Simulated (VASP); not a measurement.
# MnTeS: structure and properties in VASP, part 7 of 7

Wanted: the relaxed cell of MnTeS and its properties. The cell is invented: it takes the structure of a Materials Project entry for TiTeS (space group 156 there), with some of its atoms replaced by other elements, volume scaled by an estimate. It may not be a known or stable phase.

VASP 6.6.1, plane waves and PAW; the level of theory is named at each step.

Still holding for the runs below: The cell holds one magnetic atom, so no antiferromagnetic order fits into it. The k-mesh is coarse for a metal. Spin-orbit coupling is off here; with elements this heavy it splits and shifts levels by tenths of an eV or more.

So far, moment of the cell, from the last line of the log (μB): step 2 (full relaxation (LDA + U)) 3.57; step 3 (second relaxation) 3.56; step 5 (band structure (LDA + U)) 3.56; step 6 (total and projected DOS (LDA + U)) 3.58.

### Step 8. Bands along the symmetry lines (r2SCAN + U)

This step: r2SCAN, DFT+U (Mn d 6.2 eV), spin-polarised from a ferromagnetic start; plane waves and PAW (Te, Mn_pv, S); invented cell (VASP 6.6.1).

The mesh alone shows little of the dispersion and can miss band extrema, so KPOINTS_OPT adds a path through the symmetry points after the self-consistent cycle. r2SCAN adds the kinetic-energy density, costs more than a GGA and is run with LASPH.

The input, INCAR:

```
SYSTEM = MnTeS
PREC = Accurate
ENCUT = 400
EDIFF = 1E-06
NELM = 100
ISMEAR = 0
SIGMA = 0.05
LREAL = .FALSE.
ALGO = Normal
METAGGA = R2SCAN
LASPH = .TRUE.
ISPIN = 2
MAGMOM = -0.381 4.268 -0.19
LDAU = .TRUE.
LDAUTYPE = 2
LDAUL = -1 2 -1
LDAUU = 0 6.2 0
LDAUJ = 0 0 0
LDAUPRINT = 1
LMAXMIX = 4
LORBIT = 11
LWAVE = .FALSE.
LCHARG = .FALSE.
```

The input, POSCAR:

```
MnTeS
1.0
    3.6976677078      0.0000000101      0.0000000000
   -1.8488333341      3.2022737419      0.0000000000
    0.0000000000      0.0000000000      5.3471996213
Te Mn S
1 1 1
Direct
    0.0000000000      0.0000000000      0.7013717604
    0.3333333300      0.6666666700      0.0400267310
    0.6666666700      0.3333333300      0.2586005086
```

The input, KPOINTS:

```
Automatic mesh
0
Gamma
6 6 4
0 0 0
```

The input, KPOINTS_OPT:

```
Line mode
16
Line-mode
Reciprocal
  0.00000000   0.00000000   0.00000000 GAMMA
  0.50000000   0.00000000   0.00000000 M

  0.50000000   0.00000000   0.00000000 M
  0.33333333   0.33333333   0.00000000 K

  0.33333333   0.33333333   0.00000000 K
  0.00000000   0.00000000   0.00000000 GAMMA

  0.00000000   0.00000000   0.00000000 GAMMA
  0.00000000   0.00000000   0.50000000 A

  0.00000000   0.00000000   0.50000000 A
  0.50000000   0.00000000   0.50000000 L

  0.50000000   0.00000000   0.50000000 L
  0.33333333   0.33333333   0.50000000 H

  0.33333333   0.33333333   0.50000000 H
  0.00000000   0.00000000   0.50000000 A

  0.50000000   0.00000000   0.50000000 L
  0.50000000   0.00000000   0.00000000 M

  0.33333333   0.33333333   0.00000000 K
  0.33333333   0.33333333   0.50000000 H
```

Potentials, in the order of the species: Te, Mn_pv and S (LDA family, release 64).

Run with:

```
$ mpirun -np 1 vasp_std
```

Log:

```text
[banner, memory and clock lines left out]
running    1 mpi-ranks, on    1 nodes
 distrk:  each k-point on    1 cores,    1 groups
 distr:  one band on    1 cores,    1 groups

 POSCAR found type information on POSCAR TeMnS
 POSCAR found :  3 types and       3 ions
|                                                                             |
|               ----> ADVICE to this user running VASP <----                  |
|                                                                             |
|     You enforced a specific xc type in the INCAR file but a different       |
|     [... a line on the potential file left out ...]
|     I HOPE YOU KNOW WHAT YOU ARE DOING!                                     |
|                                                                             |

 LDA part: xc-table for (None), standard interpolation
 POSCAR, INCAR and KPOINTS ok, starting setup
 FFT: planning ... GRIDC
 FFT: planning ... GRID_SOFT
 FFT: planning ... GRID
 WAVECAR not read
 entering main loop
       N       E                     dE             d eps       ncg     rms          rms(c)
DAV:   1    -0.414715131376E+03   -0.41472E+03   -0.12227E+04  1968   0.113E+03
DAV:   2    -0.571214173059E+03   -0.15650E+03   -0.15266E+03  1868   0.291E+02
DAV:   3    -0.580781497326E+03   -0.95673E+01   -0.92220E+01  1972   0.742E+01
DAV:   4    -0.580971788123E+03   -0.19029E+00   -0.19009E+00  2014   0.108E+01
DAV:   5    -0.580975088865E+03   -0.33007E-02   -0.33005E-02  2054   0.159E+00    0.145E+01
DAV:   6    -0.577115580175E+03    0.38595E+01   -0.37434E+01  1842   0.680E+01    0.217E+01
DAV:   7    -0.577372033162E+03   -0.25645E+00   -0.36846E+00  1882   0.203E+01    0.104E+01
DAV:   8    -0.577382657079E+03   -0.10624E-01   -0.97403E-01  2208   0.959E+00    0.626E+00
DAV:   9    -0.577388501080E+03   -0.58440E-02   -0.41079E-01  2164   0.719E+00    0.161E+00
DAV:  10    -0.577401285226E+03   -0.12784E-01   -0.12139E-01  2088   0.386E+00    0.713E-01
DAV:  11    -0.577402289146E+03   -0.10039E-02   -0.97619E-03  2002   0.106E+00    0.348E-01
DAV:  12    -0.577402560053E+03   -0.27091E-03   -0.19821E-03  1940   0.345E-01    0.167E-01
DAV:  13    -0.577402698269E+03   -0.13822E-03   -0.27139E-04  2066   0.147E-01    0.805E-02
DAV:  14    -0.577402721848E+03   -0.23579E-04   -0.37973E-05  1972   0.621E-02    0.364E-02
DAV:  15    -0.577402723299E+03   -0.14505E-05   -0.18624E-05  2130   0.458E-02    0.152E-02
DAV:  16    -0.577402733871E+03   -0.10572E-04   -0.34594E-06  1902   0.147E-02    0.729E-03
DAV:  17    -0.577402730636E+03    0.32348E-05   -0.99600E-07  1240   0.128E-02    0.314E-03
DAV:  18    -0.577402729630E+03    0.10059E-05   -0.22874E-07   942   0.452E-03    0.113E-03
DAV:  19    -0.577402729057E+03    0.57289E-06   -0.41801E-08   924   0.199E-03
   1 F= -.57740273E+03 E0= -.57740218E+03  d E =-.110425E-02  mag=     3.4472
 Start KPOINTS_OPT (optional k-point list driver)
k-point batch [1-24\144]
       N       E                     dE             ncg
DAV:   1    -0.175223519149E+04   -0.13443E+05     1968
DAV:   2    -0.535900155266E+04   -0.36068E+04     1896
DAV:   3    -0.557552371317E+04   -0.21652E+03     1968
DAV:   4    -0.558042546091E+04   -0.49017E+01     2072
DAV:   5    -0.558052237076E+04   -0.96910E-01     2052
DAV:   6    -0.558052538420E+04   -0.30134E-02     2232
DAV:   7    -0.558052548213E+04   -0.97930E-04     2052
DAV:   8    -0.558052548776E+04   -0.56369E-05     1666
DAV:   9    -0.558052548802E+04   -0.25229E-06     1128
[...]
k-point batch [121-144\144]
       N       E                     dE             ncg
DAV:   1    -0.203369944215E+04   -0.20483E+05     2000
DAV:   2    -0.545447432050E+04   -0.34208E+04     1858
DAV:   3    -0.564501500539E+04   -0.19054E+03     1908
DAV:   4    -0.564875505360E+04   -0.37400E+01     2006
DAV:   5    -0.564884953163E+04   -0.94478E-01     2072
DAV:   6    -0.564885215257E+04   -0.26209E-02     2124
DAV:   7    -0.564885224853E+04   -0.95951E-04     2132
DAV:   8    -0.564885225385E+04   -0.53231E-05     1648
DAV:   9    -0.564885225412E+04   -0.27339E-06     1118
```

The job ended after 3 min (1 MPI rank of Intel Xeon 6975P-C (Granite Rapids), shared host; peak memory 0.21 GiB).

Parts of OUTCAR (step 8):

```text
   NELECT =      25.0000    total number of electrons

atom =   2  type =  2  l = 2

 onsite density matrix

spin component  1

  0.9323 -0.0000 -0.0000  0.0136  0.0000
 -0.0000  0.9169 -0.0000  0.0000  0.0136
 -0.0000 -0.0000  0.9375 -0.0000 -0.0000
  0.0136  0.0000 -0.0000  0.9169  0.0000
  0.0000  0.0136 -0.0000  0.0000  0.9323

spin component  2

  0.0494  0.0000 -0.0000 -0.0407  0.0000
  0.0000  0.0727  0.0000  0.0000 -0.0407
 -0.0000  0.0000  0.0208  0.0000 -0.0000
 -0.0407  0.0000  0.0000  0.0727 -0.0000
  0.0000 -0.0407 -0.0000 -0.0000  0.0494

 occupancies and eigenvectors

  o =  0.0187  v =  0.0000  0.0000  0.0000  0.0000  0.0000 -0.3460  0.5425  0.0000 -0.2608  0.7197      0.0000  0.0000  0.0000  0.0000  0.0000  0.0000  0.0000  0.0000  0.0000  0.0000
  o =  0.0187  v =  0.0000  0.0000  0.0000  0.0000  0.0000 -0.7197 -0.2608 -0.0000 -0.5425 -0.3460      0.0000  0.0000  0.0000  0.0000  0.0000  0.0000  0.0000  0.0000  0.0000  0.0000
  o =  0.0208  v =  0.0000  0.0000  0.0000  0.0000  0.0000  0.0000  0.0000 -1.0000  0.0000  0.0000      0.0000  0.0000  0.0000  0.0000  0.0000  0.0000  0.0000  0.0000  0.0000  0.0000
  o =  0.1033  v =  0.0000  0.0000  0.0000  0.0000  0.0000  0.2608  0.7197  0.0000 -0.3460 -0.5425      0.0000  0.0000  0.0000  0.0000  0.0000  0.0000  0.0000  0.0000  0.0000  0.0000
  o =  0.1033  v =  0.0000  0.0000  0.0000  0.0000  0.0000 -0.5425  0.3460  0.0000  0.7197 -0.2608      0.0000  0.0000  0.0000  0.0000  0.0000  0.0000  0.0000  0.0000  0.0000  0.0000
  o =  0.9089  v = -0.2179 -0.7789  0.0000  0.3744  0.4534  0.0000  0.0000  0.0000  0.0000  0.0000      0.0000  0.0000  0.0000  0.0000  0.0000  0.0000  0.0000  0.0000  0.0000  0.0000
  o =  0.9089  v = -0.4534  0.3744 -0.0000  0.7789 -0.2179  0.0000  0.0000  0.0000  0.0000  0.0000      0.0000  0.0000  0.0000  0.0000  0.0000  0.0000  0.0000  0.0000  0.0000  0.0000
  o =  0.9375  v = -0.0000 -0.0000 -1.0000 -0.0000 -0.0000  0.0000  0.0000  0.0000  0.0000  0.0000      0.0000  0.0000  0.0000  0.0000  0.0000  0.0000  0.0000  0.0000  0.0000  0.0000
  o =  0.9403  v =  0.3744 -0.4534  0.0000  0.2179 -0.7789  0.0000  0.0000  0.0000  0.0000  0.0000      0.0000  0.0000  0.0000  0.0000  0.0000  0.0000  0.0000  0.0000  0.0000  0.0000
  o =  0.9403  v =  0.7789  0.2180 -0.0001  0.4534  0.3744  0.0000  0.0000  0.0000  0.0000  0.0000      0.0000  0.0000  0.0000  0.0000  0.0000  0.0000  0.0000  0.0000  0.0000  0.0000

 E-fermi :   6.6416

 spin component 1
 k-point     1 :       0.0000    0.0000    0.0000
  band No.  band energies     occupation
    ...
      9       0.8385      1.00000
     10       0.8386      1.00000
     11       2.1401      1.00000
     12       6.4115      1.00000
     13       6.4115      1.00000
     14       8.2199      0.00000
     15       8.2199      0.00000
     16       8.5688      0.00000
     17      11.2500      0.00000
     18      13.4606      0.00000

 k-point     2 :       0.1667    0.0000    0.0000
  band No.  band energies     occupation
    ...
      9       0.8113      1.00000
     10       0.8883      1.00000
     11       2.2759      1.00000
     12       4.8380      1.00000
     13       5.7917      1.00000
     14       6.7069      0.03247
     15       8.3070      0.00000
     16       8.4866      0.00000
     17      12.2641      0.00000
     18      13.5221      0.00000

  Total        2.7707190      2.7707183      3.1015966      0.0000005      0.0000000      0.0000000
  in kB       70.1116729     70.1116544     78.4843668      0.0000116      0.0000000      0.0000000
  external PRESSURE =      72.9025647 kB  Pullay stress =       0.0000000 kB

 POSITION                                       TOTAL-FORCE (eV/Angst)
 -----------------------------------------------------------------------------------
      0.00000      0.00000      3.75037        -0.000000     -0.000000     -0.317618
      0.00000      2.13485      0.21403         0.000000      0.000000      0.131470
      1.84883      1.06742      1.38279        -0.000000     -0.000000      0.186148
 -----------------------------------------------------------------------------------
    total drift:                                0.000012     -0.000008      0.027403

  FREE ENERGIE OF THE ION-ELECTRON SYSTEM (eV)
  ---------------------------------------------------
  free  energy   TOTEN  =      -577.4027290574 eV

  energy  without entropy=     -577.4016248058  energy(sigma->0) =     -577.40217693

 magnetization (x)
# of ion       s       p       d       tot
------------------------------------------
    1       -0.018  -0.526  -0.002  -0.546
    2        0.046   0.041   4.363   4.449
    3       -0.009  -0.255   0.000  -0.264
--------------------------------------------------
tot          0.018  -0.740   4.361   3.639

[... 8 parts as in an earlier step ...]

[... 14 further parts left out ...]
```

The PAW data sets were made with LDA, a small mismatch for this functional. At this level the cell is under a pressure of 7.3 GPa, so at these settings it is away from equilibrium.

Numbers from this step:

```
SCF cycles                                        : 19
bands                                             : 18
irreducible k-points                              : 24
free energy (TOTEN)                               : -577.4027 eV
energy at zero smearing                           : -577.4022 eV
Fermi energy                                      : 6.642 eV
pressure                                          : 7.290 GPa
moment of the cell, from the last line of the log : 3.447 μB
```

Spin moment in the PAW sphere by atom:

| atom | spin moment in the PAW sphere (μB) |
| --- | --- |
| Te1 | -0.55 |
| Mn2 | 4.45 |
| S3 | -0.26 |

Spin up. The electronic bands at the labelled points (eV, zero at the Fermi level; # counts the bands kept):

| point | #6 | #7 | #8 | #9 | #10 | #11 |
| --- | --- | --- | --- | --- | --- | --- |
| Γ | -4.50 | -0.23 | -0.23 | 1.58 | 1.58 | 1.93 |
| 0.47 of the way | -4.22 | -2.70 | -1.25 | -0.78 | 1.47 | 1.66 |
| M | -3.88 | -3.31 | -2.91 | -2.22 | -0.55 | 1.52 |
| 0.47 of the way | -4.32 | -3.00 | -2.77 | -2.11 | -0.68 | 0.30 |
| K | -4.94 | -2.16 | -2.05 | -1.90 | -1.72 | -0.98 |
| 0.53 of the way | -4.09 | -2.80 | -2.46 | -0.15 | 0.73 | 1.36 |
| Γ | -4.50 | -0.23 | -0.23 | 1.58 | 1.58 | 1.93 |
| 0.47 of the way | -3.90 | -0.32 | -0.32 | 0.71 | 1.75 | 1.75 |
| A | -2.18 | -1.44 | -0.42 | -0.42 | 1.96 | 1.96 |
| 0.47 of the way | -3.30 | -1.97 | -0.83 | -0.78 | 0.23 | 0.91 |
| L | -5.26 | -4.52 | -1.41 | -0.45 | 0.10 | 0.73 |
| 0.47 of the way | -4.86 | -4.44 | -2.57 | -1.98 | 0.75 | 1.45 |
| H | -4.20 | -4.05 | -3.84 | -3.68 | 0.97 | 2.03 |
| 0.47 of the way | -3.75 | -2.53 | -1.88 | -1.20 | 0.25 | 0.89 |
| A | -2.18 | -1.44 | -0.42 | -0.42 | 1.96 | 1.96 |
| jump to L | -5.26 | -4.52 | -1.41 | -0.45 | 0.10 | 0.73 |
| 0.47 of the way | -4.64 | -4.13 | -1.86 | -1.59 | 0.56 | 0.79 |
| M | -3.88 | -3.31 | -2.91 | -2.22 | -0.55 | 1.52 |
| jump to K | -4.94 | -2.16 | -2.05 | -1.90 | -1.72 | -0.98 |
| 0.47 of the way | -4.77 | -3.24 | -3.23 | -2.59 | -0.26 | 0.58 |
| H | -4.20 | -4.05 | -3.84 | -3.68 | 0.97 | 2.03 |

Of the projections kept (Te, Mn, S), the largest for each band there; the rest of the weight can lie on other orbitals:

| point | #6 | #7 | #8 | #9 | #10 | #11 |
| --- | --- | --- | --- | --- | --- | --- |
| Γ | Mn 0.68 | S 0.76 | S 0.76 | Te 0.92 | Te 0.92 | S 0.54 |
| M | Mn 0.59 | S 0.45 | S 0.54 | S 0.56 | Te 0.48 | Te 0.56 |
| K | Mn 0.56 | S 0.51 | S 0.46 | Te 0.43 | Te 0.42 | Te 0.68 |
| Γ | Mn 0.68 | S 0.76 | S 0.76 | Te 0.92 | Te 0.92 | S 0.54 |
| A | Te 0.62 | S 0.54 | S 0.73 | S 0.73 | Te 0.79 | Te 0.79 |
| L | S 0.50 | Mn 0.72 | S 0.71 | S 0.62 | Te 0.80 | Te 0.53 |

Spin down. The electronic bands at the labelled points (eV, zero at the Fermi level; # counts the bands kept):

| point | #3 | #4 | #5 | #6 | #7 | #8 | #9 | #10 |
| --- | --- | --- | --- | --- | --- | --- | --- | --- |
| Γ | -2.16 | 0.62 | 0.62 | 0.99 | 4.20 | 4.20 | 4.50 | 4.81 |
| 0.47 of the way | -2.44 | -1.96 | -0.13 | -0.11 | 3.50 | 4.71 | 4.76 | 5.48 |
| M | -3.39 | -2.78 | -2.00 | -0.77 | 2.63 | 4.82 | 5.26 | 5.67 |
| 0.47 of the way | -3.35 | -3.22 | -2.00 | -1.51 | 3.64 | 4.47 | 5.02 | 5.31 |
| K | -3.72 | -2.85 | -2.33 | -2.21 | 3.82 | 4.38 | 5.02 | 5.50 |
| 0.53 of the way | -3.23 | -1.95 | -0.74 | -0.26 | 3.93 | 4.40 | 5.12 | 5.21 |
| Γ | -2.16 | 0.62 | 0.62 | 0.99 | 4.20 | 4.20 | 4.50 | 4.81 |
| 0.47 of the way | -2.08 | -0.14 | 0.43 | 0.43 | 4.18 | 4.18 | 4.42 | 5.36 |
| A | -1.97 | -1.97 | 0.20 | 0.20 | 4.11 | 4.11 | 4.41 | 5.86 |
| 0.47 of the way | -2.23 | -1.41 | -1.11 | -0.51 | 3.69 | 4.54 | 4.91 | 5.22 |
| L | -2.56 | -1.61 | -1.09 | -0.78 | 3.43 | 4.83 | 5.05 | 5.36 |
| 0.47 of the way | -3.26 | -2.77 | -0.83 | -0.57 | 3.83 | 4.84 | 5.19 | 5.22 |
| H | -4.21 | -3.96 | -0.63 | -0.55 | 4.44 | 4.65 | 4.80 | 5.59 |
| 0.47 of the way | -2.68 | -2.04 | -0.89 | -0.79 | 3.98 | 4.34 | 4.88 | 5.17 |
| A | -1.97 | -1.97 | 0.20 | 0.20 | 4.11 | 4.11 | 4.41 | 5.86 |
| jump to L | -2.56 | -1.61 | -1.09 | -0.78 | 3.43 | 4.83 | 5.05 | 5.36 |
| 0.47 of the way | -2.67 | -2.53 | -0.98 | -0.94 | 2.99 | 4.68 | 5.01 | 5.53 |
| M | -3.39 | -2.78 | -2.00 | -0.77 | 2.63 | 4.82 | 5.26 | 5.67 |
| jump to K | -3.72 | -2.85 | -2.33 | -2.21 | 3.82 | 4.38 | 5.02 | 5.50 |
| 0.47 of the way | -4.42 | -2.89 | -1.67 | -1.32 | 4.27 | 4.54 | 4.80 | 5.56 |
| H | -4.21 | -3.96 | -0.63 | -0.55 | 4.44 | 4.65 | 4.80 | 5.59 |

Of the projections kept (Te, Mn, S), the largest for each band there; the rest of the weight can lie on other orbitals:

| point | #3 | #4 | #5 | #6 | #7 | #8 | #9 | #10 |
| --- | --- | --- | --- | --- | --- | --- | --- | --- |
| Γ | S 0.72 | Te 0.83 | Te 0.83 | S 0.51 | Mn 0.97 | Mn 0.97 | Mn 0.89 | S 0.37 |
| M | S 0.60 | S 0.72 | Te 0.54 | Te 0.64 | Mn 0.79 | Mn 0.93 | Mn 0.98 | Mn 0.93 |
| K | Te 0.72 | S 0.77 | S 0.50 | Te 0.81 | Mn 0.86 | Mn 0.92 | Mn 0.91 | Mn 0.93 |
| Γ | S 0.72 | Te 0.83 | Te 0.83 | S 0.51 | Mn 0.97 | Mn 0.97 | Mn 0.89 | S 0.37 |
| A | S 0.79 | S 0.79 | Te 0.87 | Te 0.87 | Mn 0.96 | Mn 0.96 | Mn 0.83 | Mn 0.79 |
| L | S 0.76 | S 0.59 | Te 0.82 | Te 0.57 | Mn 0.92 | Mn 0.93 | Mn 0.87 | Mn 0.64 |

Force by atom:

| atom | x (eV/Å) | y (eV/Å) | z (eV/Å) | size |
| --- | --- | --- | --- | --- |
| Te1 | 0.000 | 0.000 | -0.318 | 0.318 |
| Mn2 | 0.000 | 0.000 | 0.131 | 0.131 |
| S3 | 0.000 | 0.000 | 0.186 | 0.186 |

There is no gap at this level.

### Step 9. Relaxing the atoms (LDA + U), changed input

This step: LDA, DFT+U (Mn d 6.2 eV), spin-polarised from a ferromagnetic start; plane waves and PAW (Te, Mn_pv, S); invented cell (VASP 6.6.1).

With the cell held (ISIF = 2), the atoms move to where the forces vanish. Some settings are moved from the usual, to see what they do.

Edit INCAR of step 8 so:

```diff
@@ -9,4 +9,3 @@
 ALGO = Normal
-METAGGA = R2SCAN
-LASPH = .TRUE.
+GGA = CA
 ISPIN = 2
@@ -19,2 +18,3 @@
 LDAUPRINT = 1
+LASPH = .TRUE.
 LMAXMIX = 4
@@ -23 +23,7 @@
 LCHARG = .FALSE.
+IBRION = 2
+NSW = 60
+ISIF = 2
+EDIFFG = -0.01
+ISYM = 3
+NBANDS = 16
```

POSCAR is that of step 8.

KPOINTS is that of step 8.

Run with:

```
$ mpirun -np 1 vasp_std
```

Log:

```text
[... set-up lines as in an earlier step ...]
 entering main loop
       N       E                     dE             d eps       ncg     rms          rms(c)
DAV:   1     0.135362406099E+03    0.13536E+03   -0.11972E+04  1840   0.123E+03
DAV:   2    -0.691957590431E+01   -0.14228E+03   -0.14051E+03  1768   0.299E+02
DAV:   3    -0.155923880087E+02   -0.86728E+01   -0.82510E+01  1832   0.742E+01
DAV:   4    -0.157556944460E+02   -0.16331E+00   -0.16318E+00  1888   0.108E+01
DAV:   5    -0.157586356606E+02   -0.29412E-02   -0.29412E-02  1872   0.148E+00 -----------------------------------------------------------------------------
|                     _     ____    _    _    _____     _                     |
|                    | |   |  _ \  | |  | |  / ____|   | |                    |
|                    | |   | |_) | | |  | | | |  __    | |                    |
|                    |_|   |  _ <  | |  | | | | |_ |   |_|                    |
|                     _    | |_) | | |__| | | |__| |    _                     |
|                    (_)   |____/   \____/   \_____|   (_)                    |
|                                                                             |
|                                                                             |
|     internal error in CHECK_FULL_KPOINTS: KPOINTS_FULL not properly         |
|     initialised                                                             |
|                                                                             |
|     If you are not a developer, you should not encounter this problem.      |
|     Please submit a bug report.                                             |
|                                                                             |
 -----------------------------------------------------------------------------

1
```

The job ended after 4.2 s (1 MPI rank).

The run ended with an error.

VASP's message: “internal error in CHECK_FULL_KPOINTS: KPOINTS_FULL not properly initialised”. No number of this run is used.

ISYM = 3 is meant for hybrids and fails here together with this job; the default ISYM avoids it.

### Step 10. Outcome

* relaxed volume: 21.11 Å³/atom
* relaxed conventional cell a, b, c: 3.698, 3.698, 5.347 Å; angles 90.0, 90.0, 120.0°
* space group after relaxing, within 0.02 Å: P3m1 (No. 156)
* moment of the cell (6×6×4 mesh): 3.56 μB
* largest site moment (6×6×4 mesh): 4.27 μB on Mn2
* band gap: none, a metal
* DOS at the Fermi level: 1.59 states/eV/cell
* band gap (LDA + U + SOC): none, a metal
* band gap (r2SCAN + U): none, a metal

**Reading.** With LDA + U, MnTeS relaxes to 21.11 Å³/atom in space group P3m1, comes out as a metal and keeps moments of up to 4.27 μB (6×6×4 mesh). Not obtained: relaxing the atoms (LDA + U), changed input, because the run crashed. Bands along the symmetry lines (LDA + U + SOC): Of the orbital moment by atom, the largest in size is 0.0140 μB, on Mn2. Bands along the symmetry lines (LDA + U + SOC): Of the bands kept, 6 cross the Fermi level on this path (spinor bands, one electron each). Bands along the symmetry lines (r2SCAN + U), spin up: Of the bands kept, 3 cross the Fermi level on this path. Bands along the symmetry lines (r2SCAN + U), spin down: Of the bands kept, 3 cross the Fermi level on this path. The other levels ran on the cell relaxed with LDA + U, and without spin-orbit coupling unless named. The k-sampling is coarse for a metal, so the Fermi level, moments, pressures and the shape of the cell carry errors. Only the typed magnetic starts were tried, so the magnetic ground state may differ and with it the other results. The bonds form layers, and without a dispersion term the spacing between them, and what depends on it, is unreliable. No search among competing phases was made. All values are for a static lattice at zero temperature.

[Lines on the potential files, build, host, timing and source positions are cut from VASP's logs without a mark.]

[Logs are printed without paths, hosts, clocks, repeated set-up lines and the standing remarks that a program may print on its own settings, such as how far it seeks lower states.]

[Hosts, paths, dates, database ids (printed as entryN), source tags and the programs' standing remarks are cut or masked in the printed files.]

[A measured line is paired with the nearest computed mode of its activity, which favours agreement.]

[In band tables of VASP the shares of atoms and orbitals are scaled to a sum of 1 inside the atoms' spheres.]
